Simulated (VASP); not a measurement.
# ScPt3 (Pm-3m) in VASP: a series of runs, part 2 of 2

VASP 6.6.1. Earlier steps stand in the parts before.

**3. Single point, r2SCAN**

File POSCAR:

```
ScPt3
1.0
    3.9580000000      0.0000000000      0.0000000000
    0.0000000000      3.9580000000      0.0000000000
    0.0000000000      0.0000000000      3.9580000000
Sc Pt
1 3
Direct
    0.0000000000      0.0000000000      0.0000000000
    0.0000000000      0.5000000000      0.5000000000
    0.5000000000      0.0000000000      0.5000000000
    0.5000000000      0.5000000000      0.0000000000
```

File INCAR.step1:

```
SYSTEM = ScPt3
PREC = Accurate ; ENCUT = 550
ISMEAR = -1 ; SIGMA = 0.1
LREAL = .False. ; LASPH = .True.
NELM = 120 ; NBANDS = 28
GGA = PE ; ALGO = Normal
EDIFF = 1E-5 ; LWAVE = .True.
LCHARG = .False. ; GGA_COMPAT = .False.
```

File INCAR.step2:

```
SYSTEM = ScPt3
PREC = Accurate ; ENCUT = 550
EDIFF = 1E-6 ; ISMEAR = -1
SIGMA = 0.1 ; LREAL = .False.
LASPH = .True. ; NELM = 120
ALGO = Normal ; ISIF = 2
LWAVE = .False. ; LCHARG = .False.
METAGGA = R2SCAN ; LMIXTAU = .True.
NBANDS = 28 ; ISTART = 1
GGA_COMPAT = .False.
```

File KPOINTS:

```
Automatic mesh
0
Gamma
  5 5 5
  0 0 0
```

Potentials or basis: VASP PAW PBE potentials, release 64 (Sc_sv, Pt).

Started as:

```bash
cat potpaw_PBE.64/Sc_sv/POTCAR potpaw_PBE.64/Pt/POTCAR > POTCAR
cp INCAR.step1 INCAR
mpirun -np 1 vasp_std > vasp.out
cp INCAR.step2 INCAR
mpirun -np 1 vasp_std > vasp.out
```

OUTCAR:

```text
SYSTEM = ScPt3
   PREC = Accurate
   ENCUT = 550
   EDIFF = 1E-6
   ISMEAR = -1
   LREAL = .False.
   LASPH = .True.
   NELM = 120
   ISIF = 2
   METAGGA = R2SCAN
   ISTART = 1

 ion  position               nearest neighbor table
   1  0.000  0.000  0.000-   2 2.80   3 2.80   4 2.80   2 2.80   3 2.80   2 2.80   4 2.80   2 2.80
                             3 2.80   4 2.80   3 2.80   4 2.80
   2  0.000  0.500  0.500-   1 2.80   3 2.80   4 2.80   1 2.80   4 2.80   1 2.80   3 2.80   1 2.80
                             3 2.80   4 2.80   4 2.80   3 2.80
   3  0.500  0.000  0.500-   1 2.80   2 2.80   4 2.80   1 2.80   4 2.80   2 2.80   4 2.80   4 2.80
                             1 2.80   2 2.80   1 2.80   2 2.80
   4  0.500  0.500  0.000-   1 2.80   2 2.80   3 2.80   2 2.80   3 2.80   1 2.80   3 2.80   3 2.80
                             1 2.80   2 2.80   2 2.80   1 2.80

  LATTYP: Found a simple cubic cell.
 ALAT       =     3.9580000000

  Lattice vectors:

 A1 = (   3.9580000000,   0.0000000000,   0.0000000000)
 A2 = (   0.0000000000,   3.9580000000,   0.0000000000)
 A3 = (   0.0000000000,   0.0000000000,   3.9580000000)

Analysis of symmetry for initial positions (statically):
[... 162 lines left out ...]
 E-fermi :   9.7105     XC(G=0): -14.0442

 val. band max:        9.7058902697   @ k =   0.4000   0.4000   0.4000
 cond. band min:       9.7350823968   @ k =   0.4000   0.4000   0.4000
 fundamental gap:      0.0291921271
 Fermi energy:         9.7104686977

 k-point     1 :       0.0000    0.0000    0.0000
  band No.  band energies     occupation
      1     -41.5906      2.00000
      2     -19.2796      2.00000
      3     -19.2796      2.00000
      4     -19.2796      2.00000
      5       0.1553      2.00000
      6       3.0568      2.00000
[... 299 lines left out ...]
     27      13.9846      0.00000
     28      13.9846      0.00000

------------------------ aborting loop because EDIFF is reached ----------------------------------------

  FORCE on cell =-STRESS in cart. coord.  units (eV):
  Direction    XX          YY          ZZ          XY          YZ          ZX
  --------------------------------------------------------------------------------------
  -------------------------------------------------------------------------------------
  Total        1.9142450      1.9142450      1.9142450      0.0000000     -0.0000000     -0.0000000
  in kB       49.4630319     49.4630319     49.4630319      0.0000000     -0.0000000     -0.0000000
  external PRESSURE =      49.4630319 kB  Pullay stress =       0.0000000 kB

 VOLUME and BASIS-vectors are now :
 -----------------------------------------------------------------------------
  energy-cutoff  :      550.00
  volume of cell :       62.01
      direct lattice vectors                 reciprocal lattice vectors
     3.958000000  0.000000000  0.000000000     0.252652855  0.000000000  0.000000000
     0.000000000  3.958000000  0.000000000     0.000000000  0.252652855  0.000000000
     0.000000000  0.000000000  3.958000000     0.000000000  0.000000000  0.252652855

 POSITION                                       TOTAL-FORCE (eV/Angst)
 -----------------------------------------------------------------------------------
      0.00000      0.00000      0.00000         0.000000      0.000000      0.000000
      0.00000      1.97900      1.97900         0.000000      0.000000      0.000000
      1.97900      0.00000      1.97900         0.000000      0.000000      0.000000
      1.97900      1.97900      0.00000         0.000000      0.000000      0.000000
 -----------------------------------------------------------------------------------
    total drift:                                0.000000      0.000000     -0.000000

  FREE ENERGIE OF THE ION-ELECTRON SYSTEM (eV)
  ---------------------------------------------------
  free  energy   TOTEN  =      -170.3916882241 eV

  energy  without entropy=     -170.3204899024  energy(sigma->0) =     -170.35608906
```

OUTCAR.step1:

```text
SYSTEM = ScPt3
   PREC = Accurate
   ENCUT = 550
   ISMEAR = -1
   LREAL = .False.
   LASPH = .True.
[... 525 lines left out ...]
      0.00000      1.97900      1.97900         0.000000      0.000000      0.000000
      1.97900      0.00000      1.97900         0.000000      0.000000      0.000000
      1.97900      1.97900      0.00000         0.000000      0.000000      0.000000
 -----------------------------------------------------------------------------------
    total drift:                                0.000000      0.000000     -0.000000

  FREE ENERGIE OF THE ION-ELECTRON SYSTEM (eV)
  ---------------------------------------------------
  free  energy   TOTEN  =       -28.7008006459 eV

  energy  without entropy=      -28.6255616025  energy(sigma->0) =      -28.66318112
```

OSZICAR.step1:

```text
N       E                     dE             d eps       ncg     rms          rms(c)
DAV:   1     0.396090910578E+03    0.39609E+03   -0.19892E+04   560   0.159E+03
DAV:   2     0.554109984588E+01   -0.39055E+03   -0.37998E+03   560   0.442E+02
DAV:   3    -0.287571644244E+02   -0.34298E+02   -0.31033E+02   816   0.109E+02
DAV:   4    -0.306817691222E+02   -0.19246E+01   -0.18854E+01   856   0.300E+01
DAV:   5    -0.306911731862E+02   -0.94041E-02   -0.94007E-02   708   0.189E+00    0.192E+01
DAV:   6    -0.289982895865E+02    0.16929E+01   -0.39842E+00   768   0.151E+01    0.864E+00
DAV:   7    -0.287614602435E+02    0.23683E+00   -0.89097E-01   852   0.114E+01    0.329E+00
DAV:   8    -0.287086229449E+02    0.52837E-01   -0.23963E-01   848   0.408E+00    0.202E+00
DAV:   9    -0.287019149502E+02    0.67080E-02   -0.18559E-02   752   0.929E-01    0.526E-01
DAV:  10    -0.287007898927E+02    0.11251E-02   -0.14951E-03   876   0.427E-01    0.956E-02
DAV:  11    -0.287008018186E+02   -0.11926E-04   -0.11376E-04   868   0.113E-01    0.146E-02
DAV:  12    -0.287008006459E+02    0.11727E-05   -0.45581E-06   316   0.203E-02
   1 F= -.28700801E+02 E0= -.28663181E+02  d E =-.752390E-01
```

It took 76 s on 1 thread of Intel Xeon 8481C, shared host; peak memory 0.18 GiB.

What came out:

```yaml
Free_energy: -170.3917 eV
Pressure: 4.9 GPa
Band_gap_on_the_k_mesh: zero (an odd number of electrons rules out a gap without spin polarisation)
```

Caveat: the cell stands under pressure; the PAW data sets were made with another functional, which shifts forces and pressure a little; spin-orbit coupling is left out, which moves the levels of the heavy elements.

**4. Single point, r2SCAN**

POSCAR is that of step 3.

File INCAR.step1:

```
  PREC = Accurate
  ENCUT = 550
  ISMEAR = -1
  SIGMA = 0.1
  LREAL = False
  LASPH = True
  NELM = 120
  NBANDS = 28
  GGA = PE
  ALGO = Normal
  EDIFF = 1E-5
  LWAVE = True
  LCHARG = False
  GGA_COMPAT = False
```

File INCAR.step2:

```
  PREC = Accurate
  ENCUT = 550
  EDIFF = 1E-6
  ISMEAR = -1
  SIGMA = 0.1
  LREAL = False
  LASPH = True
  NELM = 120
  ALGO = Normal
  ISIF = 2
  LWAVE = False
  LCHARG = True
  METAGGA = R2SCAN
  LMIXTAU = True
  LELF = True
  LVHAR = True
  NBANDS = 28
  ISTART = 1
  GGA_COMPAT = False
```

File KPOINTS:

```
regular mesh
0
Gamma
  3 3 3
```

Started as:

```bash
cat potpaw_PBE.64/Sc_sv/POTCAR potpaw_PBE.64/Pt/POTCAR > POTCAR
cp INCAR.step1 INCAR
mpirun -np 1 vasp_std > vasp.out
cp INCAR.step2 INCAR
mpirun -np 1 vasp_std > vasp.out
```

It took 50 s on 1 thread of Intel Xeon 8481C, shared host; peak memory 0.17 GiB.

The run converged. Its results:

| Property | Result |
| --- | --- |
| Free energy | -170.5083 eV |
| Pressure | 3.5 GPa |
| Band gap on the k mesh | zero (an odd number of electrons rules out a gap without spin polarisation) |

Levels at points of the mesh, in eV from the Fermi level:
| k point | band 16 | band 17 | band 18 | band 19 | band 20 | band 21 | band 22 | band 23 | band 24 | band 25 |
| --- | --- | --- | --- | --- | --- | --- | --- | --- | --- | --- |
| (0.00, 0.00, 0.00) | -1.34 | -0.22 | 0.35 | 0.35 | 0.35 | 2.40 | 2.40 | 2.40 | 3.47 | 3.47 |

Caveat: the k points lie up to 0.53 Å⁻¹ apart, too coarse for converged energies and pressures of a metal; the PAW data sets were made with another functional, which shifts forces and pressure a little; spin-orbit coupling is left out, which moves the levels of the heavy elements.

**5. Summary**

```tsv
k mesh	gap on the mesh (eV)	pressure (GPa)
4 × 4 × 4	none	4.3
5 × 5 × 5	none	4.9
3 × 3 × 3	none	3.5
```

Alike in all rows: task single point; level r2SCAN; potentials or basis VASP PAW PBE potentials, release 64 (Sc_sv, Pt); no spin polarisation; cell as given; cutoff (eV) 550; smearing fermi-dirac 0.1 eV.

Caveats: some runs use coarse meshes; the PAW data sets were made with another functional, which shifts forces and pressure a little; spin-orbit coupling is left out, which moves the levels of the heavy elements; the cell stands under pressure (at least some runs).

Total energies depend on the potentials used, so only differences within one code and one set of settings carry meaning.

The gap in the log of VASP goes by the Fermi energy; the results here count the filled bands.